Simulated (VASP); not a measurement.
# Ga2Pt (Fm-3m) in VASP: notebook, part 2 of 2

VASP 6.6.1. Earlier steps stand in the parts before.

**5. Single point, r2SCAN**

This run uses another cell than the first one, of 18.11 Å³/atom.

File POSCAR:

```
Ga2Pt
1.0
    0.0000000000      3.0060213700      3.0060213700
    3.0060213700      0.0000000000      3.0060213700
    3.0060213700      3.0060213700      0.0000000000
Ga Pt
2 1
Direct
    0.2500000000      0.2500000000      0.2500000000
    0.7500000000      0.7500000000      0.7500000000
    0.0000000000      0.0000000000      0.0000000000
```

File INCAR.step1:

```
ALGO = Normal ; EDIFF = 1E-4
ENCUT = 520 ; GGA = PE
ISMEAR = -1 ; LASPH = True
LCHARG = False ; LREAL = False
LWAVE = True ; NBANDS = 25
NELM = 60 ; PREC = Accurate
SIGMA = 0.1
```

File INCAR.step2:

```
ALGO = Normal ; EDIFF = 1E-7
ENCUT = 520 ; ISIF = 2
ISMEAR = -1 ; ISTART = 1
LASPH = True ; LCHARG = False
LMIXTAU = True ; LREAL = False
LWAVE = False ; METAGGA = R2SCAN
NBANDS = 25 ; NELM = 60
PREC = Accurate ; SIGMA = 0.1
```

File KPOINTS:

```
k-points
0
Gamma
  10 10 10
```

Potentials or basis: VASP PAW PBE potentials, release 64 (Ga_d, Pt).

The run is started by

```
cat potpaw_PBE.64/Ga_d/POTCAR potpaw_PBE.64/Pt/POTCAR > POTCAR
cp INCAR.step1 INCAR
mpirun -np 1 vasp_std > vasp.out
cp INCAR.step2 INCAR
mpirun -np 1 vasp_std > vasp.out
```

OUTCAR:

```text
EDIFF = 1E-7
   ENCUT = 520
   ISIF = 2
   ISMEAR = -1
   ISTART = 1
   LASPH = True
   LREAL = False
   METAGGA = R2SCAN
   NELM = 60
   PREC = Accurate

 ion  position               nearest neighbor table
   1  0.250  0.250  0.250-   3 2.60   3 2.60   3 2.60   3 2.60
   2  0.750  0.750  0.750-   3 2.60   3 2.60   3 2.60   3 2.60
   3  0.000  0.000  0.000-   1 2.60   2 2.60   2 2.60   2 2.60   2 2.60   1 2.60   1 2.60   1 2.60

  LATTYP: Found a face centered cubic cell.
 ALAT       =     6.0120427400

  Lattice vectors:

[... 862 lines left out ...]
  FORCE on cell =-STRESS in cart. coord.  units (eV):
  Direction    XX          YY          ZZ          XY          YZ          ZX
  --------------------------------------------------------------------------------------
  -------------------------------------------------------------------------------------
  Total       -1.5547231     -1.5547231     -1.5547231      0.0000000      0.0000000      0.0000000
  in kB      -45.8519124    -45.8519124    -45.8519124      0.0000000      0.0000000      0.0000000
  external PRESSURE =     -45.8519124 kB  Pullay stress =       0.0000000 kB

 VOLUME and BASIS-vectors are now :
 -----------------------------------------------------------------------------
  energy-cutoff  :      520.00
  volume of cell :       54.33
      direct lattice vectors                 reciprocal lattice vectors
     0.000000000  3.006021370  3.006021370    -0.166332816  0.166332816  0.166332816
     3.006021370  0.000000000  3.006021370     0.166332816 -0.166332816  0.166332816
     3.006021370  3.006021370  0.000000000     0.166332816  0.166332816 -0.166332816

 POSITION                                       TOTAL-FORCE (eV/Angst)
 -----------------------------------------------------------------------------------
      1.50301      1.50301      1.50301         0.000000     -0.000000      0.000000
      4.50903      4.50903      4.50903         0.000000      0.000000     -0.000000
      0.00000      0.00000      0.00000        -0.000000     -0.000000     -0.000000
 -----------------------------------------------------------------------------------
    total drift:                               -0.000000     -0.000000      0.000000

  FREE ENERGIE OF THE ION-ELECTRON SYSTEM (eV)
  ---------------------------------------------------
  free  energy   TOTEN  =       -76.2801532650 eV

  energy  without entropy=      -76.2445478789  energy(sigma->0) =      -76.26235057
```

OUTCAR.step1:

```text
EDIFF = 1E-4
   ENCUT = 520
   GGA = PE
   ISMEAR = -1
   LASPH = True
   LREAL = False
[... 894 lines left out ...]
      1.50301      1.50301      1.50301         0.000000     -0.000000      0.000000
      4.50903      4.50903      4.50903        -0.000000     -0.000000     -0.000000
      0.00000      0.00000      0.00000        -0.000000      0.000000      0.000000
 -----------------------------------------------------------------------------------
    total drift:                               -0.000000     -0.000000      0.000000

  FREE ENERGIE OF THE ION-ELECTRON SYSTEM (eV)
  ---------------------------------------------------
  free  energy   TOTEN  =       -13.6474434599 eV

  energy  without entropy=      -13.6076327454  energy(sigma->0) =      -13.62753810
```

OSZICAR.step1:

```text
N       E                     dE             d eps       ncg     rms          rms(c)
DAV:   1     0.252366572716E+03    0.25237E+03   -0.17588E+04  2457   0.248E+03
DAV:   2     0.104925547889E+02   -0.24187E+03   -0.23094E+03  2534   0.480E+02
DAV:   3    -0.134749922216E+02   -0.23968E+02   -0.23575E+02  2768   0.122E+02
DAV:   4    -0.140167314442E+02   -0.54174E+00   -0.54060E+00  2778   0.197E+01
DAV:   5    -0.140311882450E+02   -0.14457E-01   -0.14455E-01  3173   0.296E+00    0.762E+00
DAV:   6    -0.137257182205E+02    0.30547E+00   -0.10449E+00  2697   0.796E+00    0.315E+00
DAV:   7    -0.136663322934E+02    0.59386E-01   -0.93110E-02  3219   0.391E+00    0.191E+00
DAV:   8    -0.136471879439E+02    0.19144E-01   -0.34189E-02  2853   0.131E+00    0.273E-01
DAV:   9    -0.136472702783E+02   -0.82334E-04   -0.37505E-03  2679   0.859E-01    0.118E-01
DAV:  10    -0.136474052847E+02   -0.13501E-03   -0.48138E-04  2135   0.194E-01    0.290E-02
DAV:  11    -0.136474434599E+02   -0.38175E-04   -0.10352E-04  1824   0.111E-01
   1 F= -.13647443E+02 E0= -.13627538E+02  d E =-.398107E-01
```

Wall time 5 min (1 thread of Intel Xeon 8259CL, shared host); peak memory 0.23 GiB.

What came out:

```
Free energy            : -76.2802 eV
Pressure               : -4.6 GPa
Band gap on the k mesh : zero (bands 18 and 19 overlap by 7.01 eV)
```

Levels at points of the mesh, in eV from the Fermi level:
```csv
k point,band 15,band 16,band 17,band 18,band 19,band 20,band 21,band 22
"(0.00, 0.00, 0.00)",-3.35,-3.35,0.18,5.21,5.21,5.21,5.24,5.24
"(0.50, 0.00, 0.00)",-3.43,-3.23,-3.23,1.30,1.30,3.29,4.04,5.50
"(0.50, 0.50, 0.00)",-3.53,-3.14,-2.94,-1.80,-1.80,1.85,4.42,10.70
```

Caveat: the cell stands under tension; the PAW data sets were made with another functional, which shifts forces and pressure a little; spin-orbit coupling is left out, which moves the levels of the heavy elements.

**6. Single point, r2SCAN**

This run uses another cell than the first one, of 18.46 Å³/atom.

File POSCAR:

```
Ga2Pt
1.0
    0.0000000000      3.0251685200      3.0251685200
    3.0251685200      0.0000000000      3.0251685200
    3.0251685200      3.0251685200      0.0000000000
Ga Pt
2 1
Direct
    0.2500000000      0.2500000000      0.2500000000
    0.7500000000      0.7500000000      0.7500000000
    0.0000000000      0.0000000000      0.0000000000
```

File INCAR.step1:

```
PREC     = Accurate       # precision mode
ENCUT    = 520            # plane-wave cutoff, eV
ISMEAR   = -1             # smearing method
SIGMA    = 0.1            # smearing width, eV
LREAL    = F              # projectors in reciprocal space
LASPH    = T              # aspherical terms in the spheres
NELM     = 60             # most SCF steps
NBANDS   = 25             # bands
GGA      = PE             # functional
ALGO     = Normal         # electronic algorithm
EDIFF    = 1E-4           # SCF threshold, eV
LWAVE    = T              # write WAVECAR
LCHARG   = F              # write CHGCAR
```

File INCAR.step2:

```
PREC     = Accurate       # precision mode
ENCUT    = 520            # plane-wave cutoff, eV
EDIFF    = 1E-6           # SCF threshold, eV
ISMEAR   = -1             # smearing method
SIGMA    = 0.1            # smearing width, eV
LREAL    = F              # projectors in reciprocal space
LASPH    = T              # aspherical terms in the spheres
NELM     = 60             # most SCF steps
ALGO     = Normal         # electronic algorithm
ISIF     = 2              # what is computed and relaxed
LWAVE    = F              # write WAVECAR
LCHARG   = T              # write CHGCAR
METAGGA  = R2SCAN         # meta-GGA
LMIXTAU  = T            
LELF     = T              # ELF
LVHAR    = T            
NBANDS   = 25             # bands
ISTART   = 1
```

File KPOINTS:

```
regular mesh
0
Gamma
  10 10 10
```

Potentials or basis: VASP PAW PBE potentials, release 64 (Ga_d, Pt).

The run is started by

```
cat potpaw_PBE.64/Ga_d/POTCAR potpaw_PBE.64/Pt/POTCAR > POTCAR
cp INCAR.step1 INCAR
mpirun -np 1 vasp_std > vasp.out
cp INCAR.step2 INCAR
mpirun -np 1 vasp_std > vasp.out
```

Run time: 4.2 min. Hardware: 1 thread of Intel Xeon 8259CL, shared host; peak memory 0.23 GiB.

It converged, with:

```yaml
Free_energy: -76.2435 eV
Pressure: -6.5 GPa
Band_gap_on_the_k_mesh: zero (bands 18 and 19 overlap by 6.88 eV)
```

Levels at points of the mesh, in eV from the Fermi level:
| k point | band 14 | band 15 | band 16 | band 17 | band 18 | band 19 | band 20 | band 21 | band 22 | band 23 |
| --- | --- | --- | --- | --- | --- | --- | --- | --- | --- | --- |
| (0.00, 0.00, 0.00) | -4.91 | -3.28 | -3.28 | 0.08 | 5.15 | 5.15 | 5.15 | 5.15 | 5.15 | 5.15 |
| (0.50, 0.00, 0.00) | -4.45 | -3.37 | -3.16 | -3.16 | 1.30 | 1.30 | 3.26 | 3.88 | 5.42 | 5.42 |
| (0.50, 0.50, 0.00) | -3.46 | -3.46 | -3.07 | -2.89 | -1.74 | -1.74 | 1.74 | 4.38 | 10.53 | 10.53 |

Caveat: the cell stands under tension; the PAW data sets were made with another functional, which shifts forces and pressure a little; spin-orbit coupling is left out, which moves the levels of the heavy elements.

**7. Relaxation of cell and atoms, r2SCAN**

This run uses another cell than the first one, of 17.21 Å³/atom.

File POSCAR:

```
Ga2Pt
1.0
    0.0000000000      2.9555000000      2.9555000000
    2.9555000000      0.0000000000      2.9555000000
    2.9555000000      2.9555000000      0.0000000000
Ga Pt
2 1
Direct
    0.2500000000      0.2500000000      0.2500000000
    0.7500000000      0.7500000000      0.7500000000
    0.0000000000      0.0000000000      0.0000000000
```

File INCAR.step1:

```
SYSTEM = Ga2Pt
PREC     = Accurate       ! precision mode
ENCUT    = 600            ! plane-wave cutoff, eV
ISMEAR   = -1             ! smearing method
SIGMA    = 0.1            ! smearing width, eV
LREAL    = .False.        ! projectors in reciprocal space
LASPH    = .True.         ! aspherical terms in the spheres
NELM     = 80             ! most SCF steps
GGA      = PE             ! functional
ALGO     = Normal         ! electronic algorithm
EDIFF    = 1E-4           ! SCF threshold, eV
LWAVE    = .True.         ! write WAVECAR
LCHARG   = .False.        ! write CHGCAR
```

File INCAR.step2:

```
SYSTEM = Ga2Pt
PREC     = Accurate       ! precision mode
ENCUT    = 600            ! plane-wave cutoff, eV
EDIFF    = 1E-6           ! SCF threshold, eV
ISMEAR   = -1             ! smearing method
SIGMA    = 0.1            ! smearing width, eV
LREAL    = .False.        ! projectors in reciprocal space
LASPH    = .True.         ! aspherical terms in the spheres
NELM     = 80             ! most SCF steps
ALGO     = Normal         ! electronic algorithm
ISIF     = 3              ! what is computed and relaxed
LWAVE    = .False.        ! write WAVECAR
LCHARG   = .False.        ! write CHGCAR
METAGGA  = R2SCAN         ! meta-GGA
LMIXTAU  = .True.       
IBRION   = 2              ! ionic algorithm
NSW      = 80             ! ionic steps
EDIFFG   = -0.01          ! ionic threshold
ISTART   = 1
```

File KPOINTS:

```
Automatic mesh
0
Gamma
  9 9 9
  0 0 0
```

Potentials or basis: VASP PAW PBE potentials, release 64 (Ga_d, Pt).

The run is started by

```
cat potpaw_PBE.64/Ga_d/POTCAR potpaw_PBE.64/Pt/POTCAR > POTCAR
cp INCAR.step1 INCAR
mpirun -np 1 vasp_std > vasp.out
cp INCAR.step2 INCAR
mpirun -np 1 vasp_std > vasp.out
```

OUTCAR:

```text
SYSTEM = Ga2Pt
   PREC = Accurate
   ENCUT = 600
   EDIFF = 1E-6
   ISMEAR = -1
   LREAL = .False.
   LASPH = .True.
   NELM = 80
   ISIF = 3
   METAGGA = R2SCAN
   IBRION = 2
   NSW = 80
   EDIFFG = -0.01
   ISTART = 1

 ion  position               nearest neighbor table
   1  0.250  0.250  0.250-   3 2.56   3 2.56   3 2.56   3 2.56
   2  0.750  0.750  0.750-   3 2.56   3 2.56   3 2.56   3 2.56
   3  0.000  0.000  0.000-   2 2.56   2 2.56   2 2.56   1 2.56   1 2.56   1 2.56   2 2.56   1 2.56

  LATTYP: Found a face centered cubic cell.
 ALAT       =     5.9110000000

  Lattice vectors:

 A1 = (   0.0000000000,   2.9555000000,   2.9555000000)
 A2 = (   2.9555000000,   0.0000000000,   2.9555000000)
 A3 = (   2.9555000000,   2.9555000000,   0.0000000000)

Analysis of symmetry for initial positions (statically):
=====================================================================
 Subroutine PRICEL returns:
 Original cell was already a primitive cell.

 Routine SETGRP: Setting up the symmetry group for a
 face centered cubic supercell.

 Subroutine GETGRP returns: Found 48 space group operations
 (whereof 48 operations were pure point group operations)
 out of a pool of 48 trial point group operations.

The static configuration has the point symmetry O_h .

Analysis of symmetry for dynamics (positions and initial velocities):
=====================================================================
 Subroutine PRICEL returns:
 Original cell was already a primitive cell.

 Routine SETGRP: Setting up the symmetry group for a
 face centered cubic supercell.

 Subroutine GETGRP returns: Found 48 space group operations
 (whereof 48 operations were pure point group operations)
 out of a pool of 48 trial point group operations.

The dynamic configuration has the point symmetry O_h .

 Subroutine INISYM returns: Found 48 space group operations
 (whereof 48 operations are pure point group operations),
 and found     1 'primitive' translations
[... 123 lines left out ...]
   LHFCALC =     F    Hartree Fock is set to
   AEXX    =    0.0000 exact exchange contribution
   IVDW    =     0    specifies the selected vdW correction
   LEPSILON=     F    determine dielectric tensor
   LRPA    =     F    only Hartree local field effects (RPA)
 conjugate gradient relaxation of ions
 non-spin polarized calculation
  energy-cutoff  :      600.00
  volume of cell :       51.63
 maximum number of plane-waves:      1759
 NGX is ok and might be reduce to    36
   NGX = 17   NGY = 17   NGZ = 17

--------------------------------------- Ionic step        1  -------------------------------------------

 number of electron      35.9999992 magnetization

 Free energy of the ion-electron system (eV)
  ---------------------------------------------------
  ext. energy  EPLUGINS =         0.00000000
  ---------------------------------------------------
  free energy    TOTEN  =       -76.31080855 eV

  energy without entropy =      -76.27920088  energy(sigma->0) =      -76.29500471

------------------------ aborting loop because EDIFF is reached ----------------------------------------

  FORCE on cell =-STRESS in cart. coord.  units (eV):
  Direction    XX          YY          ZZ          XY          YZ          ZX
  --------------------------------------------------------------------------------------
  -------------------------------------------------------------------------------------
  Total        0.5423556      0.5423556      0.5423556     -0.0000000     -0.0000000     -0.0000000
  in kB       16.8295245     16.8295245     16.8295245     -0.0000000     -0.0000000     -0.0000000
  external PRESSURE =      16.8295245 kB  Pullay stress =       0.0000000 kB
[... 61 lines left out ...]
--------------------------------------- Ionic step        3  -------------------------------------------

 number of electron      35.9999994 magnetization

 Free energy of the ion-electron system (eV)
  ---------------------------------------------------
  ext. energy  EPLUGINS =         0.00000000
  ---------------------------------------------------
  free energy    TOTEN  =       -76.31377930 eV

  energy without entropy =      -76.28148049  energy(sigma->0) =      -76.29762990

 E-fermi :   7.0364     XC(G=0): -12.7205

 val. band max:        7.0034895876   @ k =   0.4444   0.3333   0.1111
 cond. band min:       7.0456108566   @ k =   0.3333   0.2222   0.1111
 fundamental gap:      0.0421212690
 Fermi energy:         7.0364208796

 k-point     1 :       0.0000    0.0000    0.0000
  band No.  band energies     occupation
      1      -8.5742      2.00000
      2      -8.5742      2.00000
      3      -8.4666      2.00000
      4      -8.4666      2.00000
      5      -8.4666      2.00000
      6      -8.2921      2.00000
[... 589 lines left out ...]
     21      11.5117      0.00000
     22      17.7030      0.00000

 [... further k-points ...]

------------------------ aborting loop because EDIFF is reached ----------------------------------------

  FORCE on cell =-STRESS in cart. coord.  units (eV):
  Direction    XX          YY          ZZ          XY          YZ          ZX
  --------------------------------------------------------------------------------------
  -------------------------------------------------------------------------------------
  Total        0.0294818      0.0294818      0.0294818      0.0000000     -0.0000000      0.0000000
  in kB        0.9045182      0.9045182      0.9045182      0.0000000     -0.0000000      0.0000000
  external PRESSURE =       0.9045182 kB  Pullay stress =       0.0000000 kB
[... 18 lines left out ...]
  FREE ENERGIE OF THE ION-ELECTRON SYSTEM (eV)
  ---------------------------------------------------
  free  energy   TOTEN  =       -76.3137793026 eV

  energy  without entropy=      -76.2814804945  energy(sigma->0) =      -76.29762990

 reached required accuracy - stopping structural energy minimisation
```

OSZICAR.step1:

```text
N       E                     dE             d eps       ncg     rms          rms(c)
DAV:   1     0.276575212676E+03    0.27658E+03   -0.19666E+04  1578   0.314E+03
DAV:   2     0.132811238287E+02   -0.26329E+03   -0.25469E+03  1632   0.568E+02
DAV:   3    -0.132028985572E+02   -0.26484E+02   -0.25893E+02  1732   0.139E+02
DAV:   4    -0.139787704577E+02   -0.77587E+00   -0.76969E+00  1890   0.249E+01
DAV:   5    -0.139978134646E+02   -0.19043E-01   -0.19033E-01  1960   0.354E+00    0.853E+00
DAV:   6    -0.136755889746E+02    0.32222E+00   -0.12490E+00  1726   0.907E+00    0.352E+00
DAV:   7    -0.136151523276E+02    0.60437E-01   -0.10889E-01  2092   0.449E+00    0.208E+00
DAV:   8    -0.135956845926E+02    0.19468E-01   -0.33676E-02  1984   0.148E+00    0.261E-01
DAV:   9    -0.135957473692E+02   -0.62777E-04   -0.41631E-03  1928   0.102E+00    0.115E-01
DAV:  10    -0.135958704489E+02   -0.12308E-03   -0.56124E-04  1450   0.232E-01    0.294E-02
DAV:  11    -0.135958997467E+02   -0.29298E-04   -0.13382E-04  1236   0.150E-01
   1 F= -.13595900E+02 E0= -.13578569E+02  d E =-.346608E-01
```

Run time: 13 min. Hardware: 1 thread of Intel Xeon 8259CL, shared host; peak memory 0.26 GiB.

Results:

```
Free energy                           : -76.3138 eV
Relaxed volume                        : 17.41 Å³/atom
Relaxed cell                          : a = 4.196 Å, b = 4.196 Å, c = 4.196 Å, α = 60.00°, β = 60.00°, γ = 60.00°
Space group after relaxing (to 0.1 Å) : Fm-3m (No. 225)
Energy gained by relaxing             : 1.0 meV/atom
Ionic steps                           : 3
Pressure after relaxing               : 0.1 GPa
Band gap on the k mesh                : zero (bands 18 and 19 overlap by 7.07 eV)
```

The path:
```tsv
step	energy change (eV)	largest force (eV/Å)	pressure (GPa)	volume (Å³)
1	0.0000	0.0000	1.68	51.63
2	0.0016	0.0000	-1.81	53.00
3	-0.0030	0.0000	0.09	52.22
```

Final structure:
```
CELL_PARAMETERS angstrom
0.00000 2.96669 2.96669
2.96669 0.00000 2.96669
2.96669 2.96669 0.00000
ATOMIC_POSITIONS crystal
Ga 0.25000 0.25000 0.25000
Ga 0.75000 0.75000 0.75000
Pt 0.00000 0.00000 0.00000
```

Caveat: the PAW data sets were made with another functional, which shifts forces and pressure a little; spin-orbit coupling is left out, which moves the levels of the heavy elements.

**8. The runs side by side**

| task | cell | k mesh | cutoff (eV) | gap on the mesh (eV) | pressure (GPa) |
| --- | --- | --- | --- | --- | --- |
| single point | a = 4.168 Å, angles 60.0°, 3 atoms | 10 × 10 × 10 | 520 | none | 3.1 |
| single point | a = 4.196 Å, angles 60.0°, 3 atoms | 10 × 10 × 10 | 520 | none | 0.2 |
| single point | a = 4.224 Å, angles 60.0°, 3 atoms | 10 × 10 × 10 | 520 | none | -2.3 |
| single point | a = 4.251 Å, angles 60.0°, 3 atoms | 10 × 10 × 10 | 520 | none | -4.6 |
| single point | a = 4.278 Å, angles 60.0°, 3 atoms | 10 × 10 × 10 | 520 | none | -6.5 |
| relaxation of cell and atoms | relaxed from a = 4.180 Å, angles 60.0°, 3 atoms | 9 × 9 × 9 | 600 | none | 0.1 |

Alike in all rows: level r2SCAN; potentials or basis VASP PAW PBE potentials, release 64 (Ga_d, Pt); no spin polarisation; smearing fermi-dirac 0.1 eV.

Caveats: the PAW data sets were made with another functional, which shifts forces and pressure a little; spin-orbit coupling is left out, which moves the levels of the heavy elements; the cell stands under tension (at least some runs); the cell stands under pressure (at least some runs).

Absolute energies hang on the potentials; compare differences alone.

The gap in the log of VASP goes by the Fermi energy; the results here count the filled bands.